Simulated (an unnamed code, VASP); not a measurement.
# Al62NO92 (amorphous Al2O3) in two plane-wave programs

Wanted: the spread between two codes on one cell, functional and k mesh. Of the first pair: The structure shown is the start of the unnamed-code relaxation below; VASP solves that cell, so the two are compared at the walk's first step.

Method: plane waves, with VASP 6.6.1 beside it; PBE, in the unnamed code.

### Step 1. The starting structure

The cell holds 155 atoms: 62 Al, 92 O and 1 N. Cell: a = 12.482 Å, b = 12.482 Å, c = 12.482 Å, α = 90.0°, β = 90.0°, γ = 90.0°. It derives from Al2O3 (amorphous Al2O3). As first built, before any earlier steps moved the atoms or strained the cell (in the runner's words): 155 atoms (62 Al, 93 O) placed at random at 2.7 g/cm^3, melted at 5000 K for 10 ps at fixed volume with the Morse and Coulomb pair potential with partial charges (Pedone, Malavasi, Menziani, Cormack and Segre, J. Phys. Chem. B 110, 11780 (2006)). Quenched from 5000 K to 300 K at 20 K/ps and fixed volume, held 5 ps, then minimised at fixed cell. Nearest the centre at fractional (0.191, 0.326, 0.324): N155 at 0.00 Å, Al9 at 1.77 Å, Al29 at 1.84 Å, Al61 at 1.85 Å, O112 at 2.47 Å, O89 at 2.71 Å, O111 at 2.86 Å, O133 at 2.90 Å.

### Step 2. The unnamed code: relaxation, PBE

The unnamed code runs on its default PAW (the set named soft_2) files.

The two programs are compared at the cell with which this relaxation starts, whose forces are those of its first step.

Input file input.yaml:

```yaml
crystal:
  lattice:
    - [12.4819, 0.0, 0.0]
    - [0.0, 12.4819, 0.0]
    - [0.0, 0.0, 12.4819]
  atoms:
    - { symbol: Al, position: [0.30609, 0.6718, 0.01711] }
    - { symbol: Al, position: [0.85513, 0.92893, 0.46572] }
    - { symbol: Al, position: [0.19115, 0.59044, 0.81294] }
    - { symbol: Al, position: [0.4377, 0.87774, 0.52973] }
    - { symbol: Al, position: [0.03033, 0.75476, 0.6901] }
    - { symbol: Al, position: [0.56497, 0.34836, 0.94817] }
    - { symbol: Al, position: [0.94435, 0.84363, 0.90001] }
    - { symbol: Al, position: [0.05798, 0.58237, 0.48744] }
    - { symbol: Al, position: [0.25977, 0.24448, 0.41763], spin: 0.6 }
    - { symbol: Al, position: [0.82446, 0.22333, 0.2329] }
    - { symbol: Al, position: [0.42894, 0.92616, 0.25997] }
    - { symbol: Al, position: [0.63069, 0.70351, 0.57716] }
    - { symbol: Al, position: [0.18955, 0.06246, 0.18651] }
    - { symbol: Al, position: [0.20408, 0.22028, 0.97983] }
    - { symbol: Al, position: [0.44825, 0.43373, 0.4968] }
    - { symbol: Al, position: [0.07549, 0.31655, 0.56523] }
    - { symbol: Al, position: [0.32079, 0.0111, 0.97308] }
    - { symbol: Al, position: [0.94003, 0.02116, 0.16351] }
    - { symbol: Al, position: [0.18916, 0.85201, 0.53036] }
    - { symbol: Al, position: [0.78964, 0.87815, 0.73863] }
    - { symbol: Al, position: [0.61164, 0.54608, 0.35168] }
    - { symbol: Al, position: [0.58615, 0.72809, 0.7855] }
    - { symbol: Al, position: [0.62793, 0.30712, 0.34836] }
    - { symbol: Al, position: [0.40337, 0.65878, 0.24319] }
    - { symbol: Al, position: [0.74523, 0.93153, 0.01964] }
    - { symbol: Al, position: [0.27214, 0.00544, 0.39422] }
    - { symbol: Al, position: [0.04421, 0.16731, 0.76417] }
    - { symbol: Al, position: [0.4653, 0.19744, 0.47811] }
    - { symbol: Al, position: [0.08841, 0.4262, 0.28973], spin: 0.6 }
    - { symbol: Al, position: [0.23808, 0.1118, 0.61783] }
    - { symbol: Al, position: [0.40915, 0.18137, 0.82141] }
    - { symbol: Al, position: [0.86065, 0.47585, 0.37115] }
[... 21 lines left out ...]
    - { symbol: Al, position: [0.99619, 0.99972, 0.62421] }
    - { symbol: Al, position: [0.60595, 0.77775, 0.17073] }
    - { symbol: Al, position: [0.8179, 0.37646, 0.00652] }
    - { symbol: Al, position: [0.07295, 0.0332, 0.96396] }
    - { symbol: Al, position: [0.54439, 0.32963, 0.68873] }
    - { symbol: Al, position: [0.41581, 0.56936, 0.65954] }
    - { symbol: Al, position: [0.06916, 0.86205, 0.29505] }
    - { symbol: Al, position: [0.24355, 0.32474, 0.18583], spin: 0.6 }
    - { symbol: Al, position: [0.49156, 0.83715, 0.98553] }
    - { symbol: O, position: [0.05405, 0.57551, 0.05965] }
    - { symbol: O, position: [0.11969, 0.5539, 0.34372] }
    - { symbol: O, position: [0.55841, 0.97362, 0.25391] }
    - { symbol: O, position: [0.44607, 0.95394, 0.64247] }
    - { symbol: O, position: [0.90054, 0.34607, 0.89184] }
    - { symbol: O, position: [0.72964, 0.20041, 0.79341] }
    - { symbol: O, position: [0.77132, 0.27558, 0.35514] }
    - { symbol: O, position: [0.57285, 0.8296, 0.51417] }
    - { symbol: O, position: [0.32509, 0.7878, 0.5495] }
    - { symbol: O, position: [0.3823, 0.56196, 0.51382] }
    - { symbol: O, position: [0.29217, 0.63394, 0.15431] }
    - { symbol: O, position: [0.92772, 0.09079, 0.73403] }
    - { symbol: O, position: [0.80079, 0.26248, 0.0959] }
    - { symbol: O, position: [0.64652, 0.64505, 0.12084] }
    - { symbol: O, position: [0.71316, 0.00493, 0.75076] }
    - { symbol: O, position: [0.49535, 0.30225, 0.82488] }
    - { symbol: O, position: [0.24371, 0.56639, 0.94758] }
    - { symbol: O, position: [0.80745, 0.88819, 0.90071] }
    - { symbol: O, position: [0.10912, 0.08354, 0.67043] }
    - { symbol: O, position: [0.30418, 0.58584, 0.73314] }
    - { symbol: O, position: [0.39905, 0.92254, 0.40037] }
    - { symbol: O, position: [0.82054, 0.49283, 0.07598] }
    - { symbol: O, position: [0.06888, 0.97566, 0.20808] }
    - { symbol: O, position: [0.86264, 0.43119, 0.71875] }
    - { symbol: O, position: [0.87103, 0.6888, 0.18078] }
    - { symbol: O, position: [0.61615, 0.66016, 0.43265] }
    - { symbol: O, position: [0.15967, 0.11179, 0.34511] }
    - { symbol: O, position: [0.52433, 0.66234, 0.67001] }
    - { symbol: O, position: [0.14098, 0.73111, 0.78285] }
    - { symbol: O, position: [0.92762, 0.86572, 0.33287] }
[... 44 lines left out ...]
    - { symbol: "N", position: [0.19082, 0.32569, 0.32408], spin: 0.6 }
[... 10 lines left out ...]
    - { symbol: O, position: [0.45297, 0.69635, 0.01768] }
    - { symbol: O, position: [0.30406, 0.67665, 0.34224] }
    - { symbol: O, position: [0.81895, 0.41081, 0.49769] }
    - { symbol: O, position: [0.70012, 0.3813, 0.91834] }
    - { symbol: O, position: [0.60421, 0.35667, 0.22319] }
    - { symbol: O, position: [0.07768, 0.50914, 0.81279] }
    - { symbol: O, position: [0.74517, 0.60198, 0.5896] }
    - { symbol: O, position: [0.32905, 0.1556, 0.93962] }
magnetization:
  spin_polarized: true
kpoints:
  mp_grid: { grid: [1, 1, 1] }
hamiltonian:
  xc: pbe
scf:
  occupations: { method: fermi_dirac, width: 0.025 }
  lower_state_search: "off"
output:
  forces: true
  eigenvalues: true
relax:
  f_tol: 0.05
  max_steps: 90
```

Command:

```sh
$ dft run input.yaml --threads 8 --pin off --max-ram 15872MiB --backend cpu --events-out ev --progress --plain --runs-dir out
```

Numbers of over 12 decimals in the logs are rounded to 6 here.

Log:

```text
Engine: dft, aarch64-unknown-linux-gnu
Pseudopotentials: kind: paw
Pseudopotential: Al, paw, valence charge 3, recommended cutoff 420 eV (normal), Al.paw
Pseudopotential: O, paw, valence charge 6, recommended cutoff 420 eV (normal), O.paw
Pseudopotential: N, paw, valence charge 5, recommended cutoff 420 eV (normal), N.paw
Functional definition: PBE
  parameter kappa = 0.804
  parameter beta = 0.066725
  exchange = pbe_x(kappa = kappa, mu = beta*pi^2/3)
  correlation = pbe_c(beta = beta)
Crystal: 155 atoms, lattice volume = 1944.653 Å³
Basis set: ecut = 420 eV, 38089 PW (Γ), exchange–correlation on 180×180×180 points (8 copies of the dense FFT grid, shifted against one another)
Bands: 528, of which v1, the nominal top of the filled ones, is band 372 counted from 1 (371 counted from 0)
Symmetry: 1 space group operations
Space group: P1 (ITA 1), of the structure as read, at distance tolerance 1.2e-4 Å
Magnetic group: BNS 1.1 (UNI 1), of the structure as read, at distance tolerance 1.2e-4 Å
k-points: 1
Non-local potential: Al, projectors of the file, l = 0: 2, l = 1: 2, l = 2: 1
Non-local potential: O, projectors of the file, l = 0: 2, l = 1: 2, l = 2: 1
Non-local potential: N, projectors of the file, l = 0: 2, l = 1: 2, l = 2: 1
PAW form: soft (Blöchl's): semilocal exchange-correlation on the pseudo side does not see the compensation charge
PAW one-centre angular grid: Al, 110 points (default); XC on 64 Gauss nodes
PAW one-centre angular grid: O, 110 points (default); XC on 64 Gauss nodes
PAW one-centre angular grid: N, 110 points (default); XC on 64 Gauss nodes
Initial density: superposition of atomic densities (chi_scale 0.1, normalization cell, long waves kept (reshape's long-wave potential 0.30 eV rms))
Starting moments: Σ|m| = 2.4 μB on 4 of 155 sites
Initial wavefunctions: pseudopotential atomic-orbital guess
Functional: x = pbe(κ = 0.804, μ = 0.219515), c = pbe(β = 0.066725)
SCF iter   1: F=—  HF=-86209.773510 eV  |F-HF|=—  |Δ(HF+E_count)|=         —  Δρ=6.17e-2 (↑5.99e-2 ↓6.17e-2)  dr2=3.22e2  dr2_m=3.19e-1  M=0.001 μB ∫|m|=0.292 μB  β_m=0.30  ethr=3.10e-3  ⟨swp⟩=6.0  Hψ=4535  notcnv=0  defer=100
preconditioner: auto → Kerker (q_TF=auto, 2.324 Å⁻¹)  [metal: Δε(μ)=0.000 eV  Ē_g=16.413 eV  σ=0.025 eV  W_gap=0.00  n_scr=436 (ndim 8)  ℏωp=23.0 eV  f_vac=0.028  D(μ)=20.02/eV (n_scr^D=80)]
spin=Collinear: Kerker preconditioning applied to the charge; magnetization (m = ρ↑ − ρ↓) channel mixes plain (no charge-response kernel on spin).
SCF iter   2: F=—  HF=-86146.988633 eV  |F-HF|=—  |Δ(HF+E_count)|=    6.28e1  Δρ=3.24e-2 (↑3.11e-2 ↓3.24e-2)  dr2=1.06e2  dr2_m=1.48e-1  M=0.014 μB ∫|m|=0.254 μB  β_m=0.30  ethr=3.10e-3  ⟨swp⟩=2.0  Hψ=1974  notcnv=0  defer=298
preconditioner: auto → Resta (q_TF=auto, 2.324 Å⁻¹)  ε∞=3.1  [insulator: Δε(μ)=4.325 eV  Ē_g=15.754 eV  σ=0.025 eV  W_gap=0.68  n_scr=436 (ndim 8)  ℏωp=23.0 eV  f_vac=0.027  D(μ)=30.02/eV (n_scr^D=170)  ε∞_Penn≈3.1]
spin=Collinear: Resta preconditioning applied to the charge; magnetization (m = ρ↑ − ρ↓) channel mixes plain (no charge-response kernel on spin).
SCF iter   3: F=—  HF=-86123.008051 eV  |F-HF|=—  |Δ(HF+E_count)|=    2.40e1  Δρ=1.91e-2 (↑1.72e-2 ↓1.91e-2)  dr2=1.70e1  dr2_m=2.45e-1  M=0.995 μB ∫|m|=1.322 μB  β_m=0.30  ethr=3.10e-3  ⟨swp⟩=2.5  Hψ=1738  notcnv=0  defer=298
SCF iter   4: F=—  HF=-86121.217568 eV  |F-HF|=—  |Δ(HF+E_count)|=    1.79e0  Δρ=1.32e-2 (↑1.20e-2 ↓1.32e-2)  dr2=7.98e0  dr2_m=1.33e-1  M=0.983 μB ∫|m|=1.080 μB  β_m=0.30  ethr=2.29e-3  ⟨swp⟩=1.5  Hψ=1503  notcnv=0  defer=298
SCF iter   5: F=—  HF=-86120.825522 eV  |F-HF|=—  |Δ(HF+E_count)|=   3.92e-1  Δρ=1.00e-2 (↑6.06e-3 ↓1.00e-2)  dr2=7.70e0  dr2_m=1.10e-1  M=0.262 μB ∫|m|=0.391 μB  β_m=0.30  ethr=1.07e-3  ⟨swp⟩=3.0  Hψ=1355  notcnv=0  defer=298
SCF iter   6: F=—  HF=-86120.599704 eV  |F-HF|=—  |Δ(HF+E_count)|=   2.26e-1  Δρ=4.23e-3 (↑3.67e-3 ↓4.23e-3)  dr2=5.06e-1  dr2_m=1.63e-1  M=1.000 μB ∫|m|=1.046 μB  β_m=0.30  ethr=1.04e-3  ⟨swp⟩=1.0  Hψ=1216  notcnv=0  defer=298
SCF iter   7: F=—  HF=-86120.859103 eV  |F-HF|=—  |Δ(HF+E_count)|=   2.59e-1  Δρ=4.01e-3 (↑2.23e-3 ↓4.01e-3)  dr2=4.95e-1  dr2_m=1.08e-1  M=1.000 μB ∫|m|=1.048 μB  β_m=0.30  ethr=6.81e-5  ⟨swp⟩=3.0  Hψ=1376  notcnv=0  defer=298
SCF iter   8: F=—  HF=-86120.950283 eV  |F-HF|=—  |Δ(HF+E_count)|=   9.12e-2  Δρ=2.92e-3 (↑1.40e-3 ↓2.92e-3)  dr2=2.55e-1  dr2_m=6.06e-2  M=1.000 μB ∫|m|=1.051 μB  β_m=0.30  ethr=6.66e-5  ⟨swp⟩=3.0  Hψ=1334  notcnv=0  defer=298
SCF iter   9: F=—  HF=-86120.975807 eV  |F-HF|=—  |Δ(HF+E_count)|=   2.55e-2  Δρ=2.12e-3 (↑9.65e-4 ↓2.12e-3)  dr2=1.25e-1  dr2_m=3.42e-2  M=1.000 μB ∫|m|=1.054 μB  β_m=0.30  ethr=3.43e-5  ⟨swp⟩=2.0  Hψ=1561  notcnv=0  defer=298
[...]
- { symbol: Al, position: [0.768718, 0.466319, 0.621085] }
    - { symbol: Al, position: [0.669074, 0.823426, 0.410117] }
    - { symbol: Al, position: [0.187284, 0.642103, 0.257425] }
    - { symbol: Al, position: [0.651628, 0.089831, 0.849752] }
    - { symbol: Al, position: [0.855862, 0.668147, 0.525588] }
    - { symbol: Al, position: [0.996057, 0.999210, 0.624133] }
    - { symbol: Al, position: [0.605685, 0.778309, 0.170662] }
    - { symbol: Al, position: [0.818295, 0.377246, 0.00657719] }
    - { symbol: Al, position: [0.072937, 0.032658, 0.964100] }
    - { symbol: Al, position: [0.545301, 0.329832, 0.690238] }
    - { symbol: Al, position: [0.416213, 0.569667, 0.659902] }
    - { symbol: Al, position: [0.069285, 0.861948, 0.294448] }
    - { symbol: Al, position: [0.243114, 0.323204, 0.183273] }
    - { symbol: Al, position: [0.491657, 0.837478, 0.985362] }
    - { symbol: O, position: [0.053656, 0.575948, 0.057836] }
    - { symbol: O, position: [0.117464, 0.551568, 0.341768] }
    - { symbol: O, position: [0.558639, 0.974408, 0.253383] }
    - { symbol: O, position: [0.445562, 0.953940, 0.642010] }
    - { symbol: O, position: [0.901024, 0.346471, 0.892048] }
    - { symbol: O, position: [0.730001, 0.200710, 0.793888] }
    - { symbol: O, position: [0.770782, 0.276176, 0.356150] }
    - { symbol: O, position: [0.573131, 0.830069, 0.514319] }
    - { symbol: O, position: [0.324895, 0.787200, 0.548818] }
    - { symbol: O, position: [0.383145, 0.561731, 0.514118] }
    - { symbol: O, position: [0.291872, 0.634118, 0.153737] }
    - { symbol: O, position: [0.927423, 0.090645, 0.733628] }
    - { symbol: O, position: [0.801119, 0.263614, 0.096206] }
    - { symbol: O, position: [0.646219, 0.645731, 0.120740] }
    - { symbol: O, position: [0.713245, 0.00521072, 0.750762] }
    - { symbol: O, position: [0.495607, 0.302341, 0.825903] }
    - { symbol: O, position: [0.244313, 0.566748, 0.946520] }
    - { symbol: O, position: [0.807375, 0.888422, 0.900673] }
    - { symbol: O, position: [0.109380, 0.081167, 0.672027] }
    - { symbol: O, position: [0.304022, 0.586326, 0.732330] }
    - { symbol: O, position: [0.399224, 0.922005, 0.399855] }
    - { symbol: O, position: [0.820410, 0.493955, 0.075488] }
    - { symbol: O, position: [0.068746, 0.976011, 0.208051] }
    - { symbol: O, position: [0.863273, 0.431364, 0.718894] }
[...]
- { symbol: N, position: [0.187195, 0.320584, 0.325496] }
[...]
- { symbol: O, position: [0.452983, 0.696695, 0.017385] }
    - { symbol: O, position: [0.303331, 0.674653, 0.341987] }
    - { symbol: O, position: [0.818578, 0.411432, 0.497972] }
    - { symbol: O, position: [0.700536, 0.381514, 0.918577] }
    - { symbol: O, position: [0.602929, 0.356594, 0.224048] }
    - { symbol: O, position: [0.078081, 0.509038, 0.813436] }
    - { symbol: O, position: [0.745123, 0.602349, 0.589659] }
    - { symbol: O, position: [0.328992, 0.155077, 0.939693] }
```

Wall time 3.6 min (8 threads of Arm Neoverse V1, shared host); peak memory 5.1 GiB.

### Step 3. VASP: single point, PBE, start cell, pair 1

The same cell, functional, mesh and smearing now go to VASP, with its own data sets.

Lines of VASP's logs that name or quote its potential files are left out.

Input file INCAR:

```
SYSTEM = Al62NO92
PREC = Accurate
ENCUT = 520
EDIFF = 1E-06
NELM = 200
ISMEAR = -1
SIGMA = 0.025
LREAL = Auto
ALGO = Normal
GGA = PE
NBANDS = 480
ISPIN = 2
MAGMOM = 0 0 -0 -0 -0 -0 0 -0 -0 -0 0 0 -0 0 -0 -0 -0 0 0 0 0 0 0 0 0 0 -0 0 -0 -0 0 0 0 0 0 -0 0 0 -0 0 -0 -0 -0 -0 -0 0 -0 0 -0 0 0 0 -0 0 0 0 -0 0 -0 -0 -0 0 0 0.02 0 0 -0 0 -0 0 0 0 0 -0 -0 0 0 -0 0 0 -0 0 -0 0 0 -0 -0 0 0.08 0 0 -0 -0 0 -0 0 0 0 0 0 0 0 0 0 -0 0 0 0 0 0 0.01 0.02 -0 0 0 0 0 0 -0 0 -0 -0 0 0 0 -0 0 0 -0 0 0 0 0.01 0 0 0 0 0 0 0 0 0 0 -0 0 0.01 0 -0 0 0 -0 0 0 0 0.53
LORBIT = 11
LWAVE = .FALSE.
LCHARG = .FALSE.
ISIF = 2
LASPH = .TRUE.
GGA_COMPAT = .FALSE.
```

Input file POSCAR:

```
Al62NO92
1.0
   12.4819000000      0.0000000000      0.0000000000
    0.0000000000     12.4819000000      0.0000000000
    0.0000000000      0.0000000000     12.4819000000
Al O N
62 92 1
Direct
    0.3060912201      0.6717967617      0.0171127793
    0.8551262228      0.9289290893      0.4657223660
[... 5 atom lines left out ...]
    0.0579799550      0.5823712736      0.4874418157
    0.2597681443      0.2444820100      0.4176287264
    0.8244578149      0.2233313838      0.2328972352
[... 2 atom lines left out ...]
    0.1895464633      0.0624584398      0.1865100666
    0.2040795071      0.2202789639      0.9798267892
    0.4482490646      0.4337320440      0.4967993655
    0.0754933143      0.3165463591      0.5652264479
[... 7 atom lines left out ...]
    0.4033680770      0.6587779104      0.2431921422
[... 1 atom line left out ...]
    0.2721380559      0.0054398769      0.3942188289
[... 1 atom line left out ...]
    0.4652977511      0.1974378901      0.4781083008
    0.0884080148      0.4262011392      0.2897315313
    0.2380807409      0.1118018891      0.6178306187
[... 1 atom line left out ...]
    0.8606462157      0.4758490294      0.3711534302
[... 4 atom lines left out ...]
    0.4943077576      0.4216425384      0.1695334845
[... 1 atom line left out ...]
    0.0215912642      0.1258462253      0.3876493162
    0.1479822783      0.4800070502      0.0216633686
[... 2 atom lines left out ...]
    0.8421233947      0.2686930676      0.4834680618
[... 2 atom lines left out ...]
    0.2930964036      0.6673102653      0.4823304144
[... 4 atom lines left out ...]
    0.1879761895      0.6437882053      0.2579895689
[... 9 atom lines left out ...]
    0.2435526643      0.3247422267      0.1858290805
[... 1 atom line left out ...]
    0.0540462590      0.5755133433      0.0596463679
    0.1196933159      0.5538980444      0.3437217090
[... 7 atom lines left out ...]
    0.3822975669      0.5619577148      0.5138160056
    0.2921670579      0.6339419479      0.1543114430
[... 11 atom lines left out ...]
    0.0688837437      0.9756607568      0.2080772959
[... 3 atom lines left out ...]
    0.1596712039      0.1117938775      0.3451077160
[... 6 atom lines left out ...]
    0.9504081911      0.3986171977      0.2957482435
[... 2 atom lines left out ...]
    0.9313325696      0.1311819515      0.2654323460
[... 1 atom line left out ...]
    0.0760861728      0.4496911528      0.5310169125
[... 1 atom line left out ...]
    0.1821998253      0.3544492425      0.9684022465
[... 1 atom line left out ...]
    0.4965590175      0.5501325920      0.2560828079
[... 1 atom line left out ...]
    0.9714466548      0.0230413639      0.4751359969
[... 3 atom lines left out ...]
    0.3858226712      0.3211530296      0.4444675891
    0.1543034314      0.4321697818      0.1615298953
    0.1923104656      0.2355891331      0.5427298729
[... 1 atom line left out ...]
    0.9845215873      0.2425832606      0.4702809668
[... 5 atom lines left out ...]
    0.3491535744      0.1304689190      0.4304392761
[... 1 atom line left out ...]
    0.9209735697      0.5933391551      0.4235492994
[... 2 atom lines left out ...]
    0.1563864476      0.6872030700      0.5102989128
[... 1 atom line left out ...]
    0.3034874498      0.9967713249      0.2426713882
[... 4 atom lines left out ...]
    0.2011472612      0.1988399202      0.1292912137
[... 2 atom lines left out ...]
    0.2415016945      0.9916519120      0.5385878752
[... 9 atom lines left out ...]
    0.3743821053      0.3583268573      0.1748772222
[... 1 atom line left out ...]
    0.3040562735      0.6766517918      0.3422395629
[... 6 atom lines left out ...]
    0.1908203078      0.3256875956      0.3240772639
```

Input file KPOINTS:

```
Automatic mesh
0
Gamma
1 1 1
0 0 0
```

The projector-augmented-wave data sets are Al, O and N (PBE family, release 64).

Command:

```sh
$ export OMP_NUM_THREADS=3
$ mpirun -np 1 vasp_gam
```

Log:

```text
[banner, memory and clock lines left out]
running    1 mpi-ranks, on    1 nodes
[...]
Offloading initialized ...    1 GPUs detected
[...]
LDA part: xc-table for (Slater+PW92), standard interpolation
 POSCAR, INCAR and KPOINTS ok, starting setup
[...]
entering main loop
       N       E                     dE             d eps       ncg     rms          rms(c)
DAV:   1     0.635693068586E+04    0.63569E+04   -0.42560E+05  1960   0.150E+03
DAV:   2    -0.689128142372E+03   -0.70461E+04   -0.67968E+04  2368   0.355E+02
DAV:   3    -0.129603810908E+04   -0.60691E+03   -0.60220E+03  2240   0.110E+02
DAV:   4    -0.130828664009E+04   -0.12249E+02   -0.12194E+02  2264   0.171E+01
[...]
DAV:  17    -0.113592586142E+04    0.12517E-05   -0.47032E-05  2304   0.203E-02    0.149E-02
DAV:  18    -0.113592585997E+04    0.14504E-05   -0.46352E-05  2264   0.146E-02    0.674E-03
DAV:  19    -0.113592585988E+04    0.86959E-07   -0.55268E-06  2072   0.511E-03
   1 F= -.11359259E+04 E0= -.11359259E+04  d E =-.326972E-05  mag=     1.0000
```

From OUTCAR (step 3):

```text
  Total      -30.2322275    -21.5416593    -12.0882592     -0.3599500    -10.7049289    -10.3431242
[...]
15        0.341   0.424   0.000   0.766
   16        0.332   0.409   0.000   0.740
   17        0.342   0.419   0.000   0.761
   18        0.342   0.418   0.000   0.760
   19        0.317   0.387   0.000   0.703
   20        0.304   0.362   0.000   0.666
   21        0.337   0.406   0.000   0.743
   22        0.344   0.433   0.000   0.778
   23        0.342   0.417   0.000   0.759
   24        0.344   0.429   0.000   0.774
   25        0.330   0.399   0.000   0.729
   26        0.303   0.381   0.000   0.684
   27        0.346   0.435   0.000   0.781
   28        0.341   0.424   0.000   0.765
[...]
--------------------------------------------------
tot        164.385 360.305   0.000 524.691

 magnetization (x)
# of ion       s       p       d       tot
------------------------------------------
    1       -0.000   0.000   0.000   0.000
    2        0.000   0.000   0.000   0.000
    3       -0.000  -0.000   0.000  -0.000
    4       -0.000  -0.000   0.000  -0.000
    5       -0.000  -0.000   0.000  -0.000
    6       -0.000  -0.000   0.000  -0.000
    7       -0.000   0.000   0.000  -0.000
    8       -0.000  -0.000   0.000  -0.000
    9       -0.003  -0.003   0.000  -0.006
   10       -0.000  -0.000   0.000  -0.000
   11        0.000   0.000   0.000   0.000
   12        0.000   0.000   0.000   0.000
   13       -0.000  -0.000   0.000  -0.000
[...]
--------------------------------------------------
tot          0.012   0.669   0.000   0.681

[... 2 further parts left out ...]
[key lines of the parts left out:]
E-fermi :   3.2510
```

The run ends at a pressure of -1.75 GPa, with forces up to 1.4 eV/Å.

(Continued in part 2 of 2.)

[Lines on the potential files, build, host, timing and source positions are cut from VASP's logs without a mark.]

[Logs are printed without paths, hosts, clocks, repeated set-up lines and the standing remarks that a program may print on its own settings, such as how far it seeks lower states.]

[Hosts, paths, dates, database ids (printed as entryN), source tags and the programs' standing remarks are cut or masked in the printed files.]

[VASP runs that did not converge can be left out without a line of their own.]
